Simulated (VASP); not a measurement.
# In2CuSe3I (P1) in VASP: further runs, part 2 of 2

VASP 6.6.1. The steps go on from the part before.

## (3) Single point, PBEsol

INCAR

```
SYSTEM = In2CuSe3I
  PREC = Accurate
  ENCUT = 520
  EDIFF = 1E-6
  ISMEAR = -1
  SIGMA = 0.05
  LREAL = Auto
  LASPH = .TRUE.
  NELM = 100
  ALGO = Normal
  ISIF = 2
  LWAVE = .FALSE.
  LCHARG = .TRUE.
  GGA = PS
  LELF = .TRUE.
  LVHAR = .TRUE.
  NBANDS = 144
```

KPOINTS

```
Automatic mesh
0
G
  1 1 1
  0 0 0
```

POSCAR

```
In2CuSe3I
1.0
  -14.3659770000      0.0000000000      0.0000000000
    0.0000000000     -8.4601740000      0.0000000000
   -1.2900170000      0.0000000000      7.2757620000
In Cu Se I
8 4 12 4
Direct
    0.0761770929      0.2767082568      0.7437434045
    0.2702748361      0.2634697584      0.0926638337
    0.6092011229      0.0027422604      0.8312531388
    0.8026925318      0.0142668460      0.0032848793
    0.0647843751      0.8086122106      0.7917796102
    0.2483841956      0.7584241175      0.0069133652
    0.5674558702      0.4718106271      1.0738943907
    0.8618350416      0.4715505851      0.0219358467
    0.8126439074      0.2460114887      0.6892748828
    0.4236557638      0.0637930142      0.2922992808
    0.6351195327      0.8895798124      0.4697514844
    0.3849497645      0.3499218810      0.5470629743
    0.4933908936      0.2069460983      0.0328350488
    0.7810689437      0.2513541684      0.2454863147
    0.2440978452      0.2082226678      0.7672735859
    0.0035493709      0.0431315006      0.0093873329
    0.2729055723     -0.0150351518      0.2297216429
    0.7868347828     -0.0087705052      0.6081699759
    0.3932413507      0.6397149751      0.1598458003
    0.6507335953      0.8153023803      0.1601344299
    0.2519330060      0.7591096826      0.6603294610
    0.0290681064      0.5342797914     -0.0384427088
    0.2963442309      0.4634183647      0.3576120274
    0.7489020379      0.4784653365      0.8061835997
    0.9669777288      0.3271327516      0.4557460786
    0.4661469360     -0.0999743031      0.5557630940
    1.0348790382      0.8140849113      0.4434449615
    0.5566187503      0.4500025650      0.5900138020
```

Potentials or basis: VASP PAW PBE potentials, release 64 (In_d, Cu, Se, I).

On the command line:

```sh
> cat potpaw_PBE.64/In_d/POTCAR potpaw_PBE.64/Cu/POTCAR potpaw_PBE.64/Se/POTCAR potpaw_PBE.64/I/POTCAR > POTCAR
> mpirun -np 1 vasp_gam > vasp.out
```

OUTCAR:

```text
SYSTEM = In2CuSe3I
   PREC = Accurate
   ENCUT = 520
   EDIFF = 1E-6
   ISMEAR = -1
   LREAL = Auto
   LASPH = .TRUE.
   NELM = 100
   ISIF = 2
   GGA = PS

 ion  position               nearest neighbor table
   1  0.076  0.277  0.744-  15 2.52  22 2.72  16 2.85  25 2.89   8 3.77   5 3.98
   2  0.270  0.263  0.093-  15 2.54  17 2.57  23 2.66  13 3.19  10 3.32
   3  0.609  0.003  0.831-  13 2.67  18 2.79  11 2.80  20 3.05  26 3.25   4 3.25
   4  0.803  0.014  0.003-  14 2.67  20 2.84  16 2.90  18 2.97   9 3.02   3 3.25   8 3.97
   5  0.065  0.809  0.792-  16 2.61  22 2.65  27 2.68  21 2.73   6 3.34   1 3.98
   6  0.248  0.758  0.007-  21 2.55  17 2.59  19 2.73   5 3.34
   7  0.567  0.472  0.074-  13 2.52  19 2.85  24 2.99  20 3.25  28 3.61  28 3.79
   8  0.862  0.472  0.022-  22 2.42  24 2.47  14 2.62   9 3.28   1 3.77   4 3.97
   9  0.813  0.246  0.689-  24 2.28  18 2.28  25 2.65   4 3.02   8 3.28
  10  0.424  0.064  0.292-  13 2.34  17 2.39  26 2.55   2 3.32
  11  0.635  0.890  0.470-  20 2.35  26 2.40  18 2.70   3 2.80
  12  0.385  0.350  0.547-  23 2.26  15 2.65  28 2.68
  13  0.493  0.207  0.033-  10 2.34   7 2.52   3 2.67   2 3.19
  14  0.781  0.251  0.245-   8 2.62   4 2.67
  15  0.244  0.208  0.767-   1 2.52   2 2.54  12 2.65
  16  0.004  0.043  0.009-   5 2.61   1 2.85   4 2.90
  17  0.273  0.985  0.230-  10 2.39   2 2.57   6 2.59
  18  0.787  0.991  0.608-   9 2.28  11 2.70   3 2.79   4 2.97
  19  0.393  0.640  0.160-  23 2.36   6 2.73   7 2.85
  20  0.651  0.815  0.160-  11 2.35   4 2.84   3 3.05   7 3.25
  21  0.252  0.759  0.660-   6 2.55   5 2.73
  22  0.029  0.534  0.962-   8 2.42   5 2.65   1 2.72
  23  0.296  0.463  0.358-  12 2.26  19 2.36   2 2.66
  24  0.749  0.478  0.806-   9 2.28   8 2.47   7 2.99
  25  0.967  0.327  0.456-   9 2.65   1 2.89
  26  0.466  0.900  0.556-  11 2.40  10 2.55   3 3.25
  27  0.035  0.814  0.443-   5 2.68
  28  0.557  0.450  0.590-  12 2.68   7 3.61   7 3.79

  LATTYP: Found a simple monoclinic cell.
 ALAT       =     7.3892392397
 B/A-ratio  =     1.1449316669
 C/A-ratio  =     1.9441753791
 COS(beta)  =    -0.1745804890

  Lattice vectors:

 A1 = (  -1.2900170000,   0.0000000000,   7.2757620000)
 A2 = (   0.0000000000,  -8.4601740000,   0.0000000000)
 A3 = (  14.3659770000,   0.0000000000,   0.0000000000)

Analysis of symmetry for initial positions (statically):
=====================================================================
 Subroutine PRICEL returns:
 Original cell was already a primitive cell.

 Routine SETGRP: Setting up the symmetry group for a
 simple monoclinic supercell.

 Subroutine GETGRP returns: Found  1 space group operations
 (whereof  1 operations were pure point group operations)
 out of a pool of  4 trial point group operations.

The static configuration has the point symmetry C_1 .

Analysis of symmetry for dynamics (positions and initial velocities):
=====================================================================
 Subroutine PRICEL returns:
 Original cell was already a primitive cell.

 Routine SETGRP: Setting up the symmetry group for a
 simple monoclinic supercell.

 Subroutine GETGRP returns: Found  1 space group operations
 (whereof  1 operations were pure point group operations)
 out of a pool of  4 trial point group operations.

The dynamic configuration has the point symmetry C_1 .

 Subroutine INISYM returns: Found  1 space group operations
 (whereof  1 operations are pure point group operations),
[... 103 lines left out ...]
 Following reciprocal coordinates:
            Coordinates               Weight
  0.000000  0.000000  0.000000      1.000000
   k-points           NKPTS =      1   k-points in BZ     NKDIM =      1   number of bands    NBANDS=    144
   number of dos      NEDOS =    301   number of ions     NIONS =     28
   total plane-waves  NPLWV = 387072
   dimension x,y,z NGX =   108 NGY =   64 NGZ =   56
   dimension x,y,z NGXF=   216 NGYF=  128 NGZF=  112
   ions per type =               8   4  12   4
   NGX,Y,Z   is equivalent  to a cutoff of  12.50, 12.58, 12.60 a.u.
   NGXF,Y,Z  is equivalent  to a cutoff of  25.00, 25.15, 25.20 a.u.
 SYSTEM =  In2CuSe3I
   PREC   = accura    normal or accurate (medium, high low for compatibility)
   ISTART =      0    job   : 0-new  1-cont  2-samecut
   ICHARG =      2    charge: 1-file 2-atom 10-const
   ISPIN  =      1    spin polarized calculation?
   LNONCOLLINEAR =      F non collinear calculations
   LSORBIT =      F    spin-orbit coupling
   LASPH  =      T    aspherical Exc in radial PAW
   ENCUT  =  520.0 eV  38.22 Ry    6.18 a.u.  26.71 15.73 13.74*2*pi/ulx,y,z
   NELM   =    100;   NELMIN=  2; NELMDL= -5     # of ELM steps
   EDIFF  = 0.1E-05   stopping-criterion for ELM
   LREAL  =      T    real-space projection
   EDIFFG = 0.1E-04   stopping-criterion for IOM
   NSW    =      0    number of steps for IOM
   IBRION =     -1    ionic relax: 0-MD 1-quasi-New 2-CG
   NFREE  =      0    steps in history (QN), initial steepest desc. (CG)
   ISIF   =      2    stress and relaxation
   ISYM   =      2    0-nonsym 1-usesym 2-fastsym
   POTIM  = 0.5000    time-step for ionic-motion
   TEBEG  =    0.0;   TEEND  =   0.0 temperature during run
   PSTRESS=    0.0 pullay stress
   NELECT =     248.0000    total number of electrons
   NUPDOWN=      -1.0000    fix difference up-down
   EMIN   =  10.00;   EMAX   =-10.00  energy-range for DOS
   EFERMI =   0.00;   METHOD = LEGACY
   ISMEAR =    -1;   SIGMA  =   0.05  broadening in eV -4-tet -1-fermi 0-gaus
   EFERMI_NEDOS =   21; number of points for ismear=-14 and -15
   IALGO  =     38    algorithm
   IMIX   =      4    mixing-type and parameters
     AMIX     =   0.40;   BMIX     =  1.00
     AMIX_MAG =   1.60;   BMIX_MAG =  1.00
  volume/ion in A,a.u.               =      31.58       213.12
  Fermi-wavevector in a.u.,A,eV,Ry     =   1.071588  2.025007 15.623574  1.148300
  Thomas-Fermi vector in A             =   2.207333
   LORBIT       =      0    0 simple, 1 ext, 2 COOP (PROOUT), +10 PAW based schemes
   GGA     = PS    functional components
   LHFCALC =     F    Hartree Fock is set to
   AEXX    =    0.0000 exact exchange contribution
   IVDW    =     0    specifies the selected vdW correction
   LEPSILON=     F    determine dielectric tensor
   LRPA    =     F    only Hartree local field effects (RPA)
 non-spin polarized calculation
  energy-cutoff  :      520.00
  volume of cell :      884.29
 maximum number of plane-waves:     11893
 NGX is ok and might be reduce to   108
   NGX = 53   NGY = 31   NGZ = 27

 number of electron     247.9999993 magnetization

 Free energy of the ion-electron system (eV)
  ---------------------------------------------------
  ext. energy  EPLUGINS =         0.00000000
  ---------------------------------------------------
  free energy    TOTEN  =       -97.37908646 eV

  energy without entropy =      -97.37718617  energy(sigma->0) =      -97.37813631

 E-fermi :   3.0321     XC(G=0):  -8.6042

 val. band max:        2.6915561961   @ k =   0.0000   0.0000   0.0000
 cond. band min:       3.3693768719   @ k =   0.0000   0.0000   0.0000
 fundamental gap:      0.6778206758
 Fermi energy:         3.0321099039

 k-point     1 :       0.0000    0.0000    0.0000
  band No.  band energies     occupation
      1     -12.3495      2.00000
      2     -12.2846      2.00000
      3     -12.1564      2.00000
      4     -12.1242      2.00000
      5     -12.0826      2.00000
      6     -12.0719      2.00000
[... 128 lines left out ...]
    135       5.3900      0.00000
    136       5.6108      0.00000
 [bands above 136 left out]

------------------------ aborting loop because EDIFF is reached ----------------------------------------

  FORCE on cell =-STRESS in cart. coord.  units (eV):
  Direction    XX          YY          ZZ          XY          YZ          ZX
  --------------------------------------------------------------------------------------
  -------------------------------------------------------------------------------------
  Total       -2.6664517      7.3227197    -17.9787345     -1.5412403      0.5484722      0.6610623
  in kB       -4.8311592     13.2675291    -32.5744247     -2.7924666      0.9937389      1.1977330
  external PRESSURE =      -8.0460183 kB  Pullay stress =       0.0000000 kB

 VOLUME and BASIS-vectors are now :
 -----------------------------------------------------------------------------
  energy-cutoff  :      520.00
  volume of cell :      884.29
      direct lattice vectors                 reciprocal lattice vectors
   -14.365977000  0.000000000  0.000000000    -0.069608910  0.000000000 -0.012341893
     0.000000000 -8.460174000  0.000000000     0.000000000 -0.118200879  0.000000000
    -1.290017000  0.000000000  7.275762000     0.000000000  0.000000000  0.137442649

 POSITION                                       TOTAL-FORCE (eV/Angst)
 -----------------------------------------------------------------------------------
     -2.05380     -2.34100      5.41130         0.927104     -0.080718      0.008444
     -4.00230     -2.22900      0.67420        -0.328905      0.167630      0.284669
     -9.82410     -0.02320      6.04800        -0.037047      0.184668     -0.119753
    -11.53570     -0.12070      0.02390        -0.485851     -0.023242      0.105589
     -1.95210     -6.84100      5.76080        -0.726198      0.081346     -0.400089
     -3.57720     -6.41640      0.05030        -0.204038      0.059197     -0.309953
[... 20 lines left out ...]
     -1.07312     -6.88730      3.22640         0.320464      0.030269     -0.519046
     -8.75750     -3.80710      4.29280         0.608215      0.270882     -0.281780
 -----------------------------------------------------------------------------------
    total drift:                               -0.023237      0.007028      0.023994

  FREE ENERGIE OF THE ION-ELECTRON SYSTEM (eV)
  ---------------------------------------------------
  free  energy   TOTEN  =       -97.3790864569 eV

  energy  without entropy=      -97.3771861728  energy(sigma->0) =      -97.37813631
```

Run time: 6.7 min. Hardware: 1 thread of Intel Xeon Platinum 8488C (Sapphire Rapids), shared host; peak memory 0.78 GiB.

Results:

```yaml
Free_energy: -97.3791 eV
Pressure: -0.8 GPa
Largest_force: 1.688 eV/Å
```

Forces on the atoms (eV/Å):
```
In   0.927 -0.081  0.008
In  -0.329  0.168  0.285
In  -0.037  0.185 -0.120
In  -0.486 -0.023  0.106
In  -0.726  0.081 -0.400
In  -0.204  0.059 -0.310
In  -1.062 -0.907 -0.122
In   1.313  0.836  0.654
Cu   0.523  0.068 -0.109
Cu  -0.181 -0.050  0.147
Cu  -1.099 -0.374  0.088
Cu  -0.301  0.176  0.425
Se   0.808  1.181  0.132
Se  -0.242 -0.314 -0.030
Se  -0.852 -0.376 -1.059
Se   0.705 -0.060 -0.539
Se  -0.482  0.023  0.519
Se   0.311  0.625  0.692
Se   0.016 -0.257  0.010
Se  -0.466 -0.351 -1.209
Se   0.788  0.184  1.007
Se  -1.514 -0.356  0.242
Se   0.197  0.064 -0.423
Se   0.889 -0.741 -0.236
I   -0.511  0.422  0.521
I    1.087 -0.482  0.522
I    0.320  0.030 -0.519
I    0.608  0.271 -0.282
```

Stress tensor (GPa, compression positive):
```
-0.48 -0.28  0.12
-0.28  1.33  0.10
 0.12  0.10 -3.26
```

Caveat: the k points lie up to 0.86 Å⁻¹ apart; the PAW data sets were made with another functional, which shifts forces and pressure a little; spin-orbit coupling is left out, which moves the levels of the heavy elements.

## (4) Single point, PBEsol

INCAR

```
PREC = Accurate
ENCUT = 520
EDIFF = 1E-7
ISMEAR = -1
SIGMA = 0.05
LREAL = Auto
LASPH = T
NELM = 60
ALGO = Normal
ISIF = 2
LWAVE = F
LCHARG = F
GGA = PS
NBANDS = 144
```

KPOINTS

```
regular mesh
0
Gamma
  1 1 1
```

POSCAR

```
In2CuSe3I
1.0
  -14.3659770000      0.0000000000      0.0000000000
    0.0000000000     -8.4601740000      0.0000000000
   -1.2900170000      0.0000000000      7.2757620000
In Cu Se I
8 4 12 4
Direct
    0.1032298177      0.3528650829      0.8489832405
    0.3340195324      0.1940503824     -0.0086176541
    0.6574570051      0.1081538039      0.6183544761
    0.8288786112      0.0302357847      0.0605022539
    0.0237922118      0.8647694480      0.7682081959
    0.2382476944      0.7319116604      0.1734388783
    0.5817905786      0.4490687780      1.0889855935
    0.8097721769      0.4835243341     -0.0278046478
    0.8191722356      0.2352433886      0.6285114879
    0.5193944605     -0.1394770368      0.1519291038
    0.5627705859      0.7993807220      0.4539868127
    0.3453176325      0.3661745018      0.5133070598
    0.5343282108      0.1523254723     -0.0018967086
    0.7687763628      0.2342032209      0.3145512456
    0.2506967146      0.2177023782      0.6994456388
    0.0093928247      0.0972438628      0.0191182724
    0.3302934074     -0.0019384944      0.2641922592
    0.8005605205     -0.0224936272      0.7244602009
    0.4330443520      0.6545137251      0.0806925790
    0.6695117753      0.8215552068      0.1801598238
    0.1878515552      0.6703526429      0.8639644892
   -0.0361018525      0.6068078505     -0.0072569718
    0.3163422736      0.4465629194      0.2308761611
    0.6894405703      0.4545178385      0.7379845575
    0.9860190967      0.3472032608      0.5449326132
    0.4346373333     -0.0997497215      0.7142619563
    1.0286755463      0.8446161982      0.3767165556
    0.5097689733      0.4382415775      0.5067922783
```

Potentials or basis: VASP PAW PBE potentials, release 64 (In_d, Cu, Se, I).

On the command line:

```sh
> cat potpaw_PBE.64/In_d/POTCAR potpaw_PBE.64/Cu/POTCAR potpaw_PBE.64/Se/POTCAR potpaw_PBE.64/I/POTCAR > POTCAR
> mpirun -np 1 vasp_gam > vasp.out
```

OUTCAR:

```text
PREC = Accurate
   ENCUT = 520
   EDIFF = 1E-7
   ISMEAR = -1
   LREAL = Auto
   LASPH = T
   NELM = 60
   ISIF = 2
   GGA = PS

 ion  position               nearest neighbor table
   1  0.103  0.353  0.849-  15 2.49  16 2.74  21 2.96  22 3.00  25 3.03   2 3.89
   2  0.334  0.194  0.991-  17 2.60  15 2.65  23 2.76  13 2.91  26 3.38   1 3.89
   3  0.657  0.108  0.618-   9 2.57  18 2.57  14 2.74  13 3.07  24 3.12  11 3.28  26 3.61  28 3.69

   4  0.829  0.030  0.061-  14 2.58  16 2.62  18 2.62  20 2.90   5 3.51   8 3.91
   5  0.024  0.865  0.768-  16 2.69  22 2.79  27 2.89  21 3.06   4 3.51
   6  0.238  0.732  0.173-  21 2.57  23 2.73  17 2.75  19 2.84  27 3.26
   7  0.582  0.449  0.089-  13 2.72  19 2.76  24 2.78  28 3.08   8 3.25
[... 390 lines left out ...]
  in kB        0.4480343      1.4942870    -26.2887578      3.3774295      5.6311319      4.4643648
  external PRESSURE =      -8.1154788 kB  Pullay stress =       0.0000000 kB

 VOLUME and BASIS-vectors are now :
 -----------------------------------------------------------------------------
  energy-cutoff  :      520.00
  volume of cell :      884.29
      direct lattice vectors                 reciprocal lattice vectors
   -14.365977000  0.000000000  0.000000000    -0.069608910  0.000000000 -0.012341893
     0.000000000 -8.460174000  0.000000000     0.000000000 -0.118200879  0.000000000
    -1.290017000  0.000000000  7.275762000     0.000000000  0.000000000  0.137442649

 POSITION                                       TOTAL-FORCE (eV/Angst)
 -----------------------------------------------------------------------------------
     -2.57820     -2.98530      6.17700         1.600108     -1.300819      0.351268
     -6.07742     -1.64170      7.21306        -0.564110      0.257822     -0.047362
    -10.24270     -0.91500      4.49900         1.859159     -0.046553      0.427650
    -11.98570     -0.25580      0.44020         0.717145      0.192868      0.142708
     -1.33280     -7.31610      5.58930        -0.378957      0.670269      0.142073
     -3.64640     -6.19210      1.26190         0.268015     -0.821135      0.085925
[... 20 lines left out ...]
     -0.89792     -7.14560      2.74090        -0.868963      0.322540      0.453613
     -7.97710     -3.70760      3.68730        -0.803415     -0.165714      0.026246
 -----------------------------------------------------------------------------------
    total drift:                                0.101560     -0.024912     -0.038872

  FREE ENERGIE OF THE ION-ELECTRON SYSTEM (eV)
  ---------------------------------------------------
  free  energy   TOTEN  =       -97.3248674240 eV

  energy  without entropy=      -97.3178509662  energy(sigma->0) =      -97.32135920
```

stdout:

```text
POSCAR found type information on POSCAR InCuSeI
 POSCAR found :  4 types and      28 ions
 scaLAPACK will be used
 -----------------------------------------------------------------------------
|                                                                             |
|                                                                             |
|     You enforced a specific xc type in the INCAR file but a different       |
|     I HOPE YOU KNOW WHAT YOU ARE DOING!                                     |
|                                                                             |
 -----------------------------------------------------------------------------

 LDA part: xc-table for (Slater+PW92), standard interpolation
 POSCAR, INCAR and KPOINTS ok, starting setup
 FFT: planning ... GRIDC
 FFT: planning ... GRID_SOFT
 FFT: planning ... GRID
 WAVECAR not read
 entering main loop
```

It took 8.4 min on 1 thread of Intel Xeon Platinum 8488C (Sapphire Rapids), shared host; peak memory 0.79 GiB.

Results:

* Free energy: -97.3249 eV
* Pressure: -0.8 GPa
* Largest force: 2.092 eV/Å

Forces in eV/Å, atoms in the order of the input:
```
In   1.600 -1.301  0.351
In  -0.564  0.258 -0.047
In   1.859 -0.047  0.428
In   0.717  0.193  0.143
In  -0.379  0.670  0.142
In   0.268 -0.821  0.086
In   0.225  0.184 -0.335
In   0.688  0.049 -0.053
Cu  -0.580 -0.937  0.081
Cu   1.060 -1.503  0.165
Cu   0.099 -0.477  0.448
Cu  -0.354 -0.628 -0.800
Se   0.268 -0.223 -0.427
Se  -0.112 -0.770 -0.350
Se  -0.549  1.632  0.816
Se  -0.362 -0.176 -0.379
Se   0.153  0.671 -0.407
Se  -0.994  1.095  0.481
Se   0.454  1.068 -0.412
Se  -0.785  1.051  0.263
Se   0.365 -0.225 -0.531
Se   0.103  0.134  0.060
Se   0.107 -0.413  0.025
Se  -0.770 -0.052  0.371
I   -0.314 -0.121 -0.093
I   -0.532  0.532 -0.503
I   -0.869  0.323  0.454
I   -0.803 -0.166  0.026
```

Stress tensor (GPa, compression positive):
```
 0.04  0.34  0.45
 0.34  0.15  0.56
 0.45  0.56 -2.63
```

Levels at points of the mesh, in eV from the Fermi level:
| k point | band 120 | band 121 | band 122 | band 123 | band 124 | band 125 | band 126 | band 127 | band 128 | band 129 |
| --- | --- | --- | --- | --- | --- | --- | --- | --- | --- | --- |
| (0.00, 0.00, 0.00) | -0.76 | -0.69 | -0.50 | -0.43 | -0.26 | 0.27 | 0.37 | 0.48 | 0.75 | 0.94 |

Caveat: the k points lie up to 0.86 Å⁻¹ apart; the PAW data sets were made with another functional, which shifts forces and pressure a little; spin-orbit coupling is left out, which moves the levels of the heavy elements.

## (5) The runs side by side

```tsv
cell	pressure (GPa)	largest force (eV/Å)
as given, atomic positions A	-0.7	2.08
as given, atomic positions B	-0.8	1.69
as given, atomic positions C	-0.8	2.09
```

Alike in all rows: task single point; level PBEsol; potentials or basis VASP PAW PBE potentials, release 64 (In_d, Cu, Se, I); no spin polarisation; k mesh 1 × 1 × 1; cutoff (eV) 520; smearing fermi-dirac 0.05 eV.

Caveats: all runs use coarse meshes; the PAW data sets were made with another functional, which shifts forces and pressure a little; spin-orbit coupling is left out, which moves the levels of the heavy elements.

Total energies depend on the potentials used, so only differences within one code and one set of settings carry meaning.
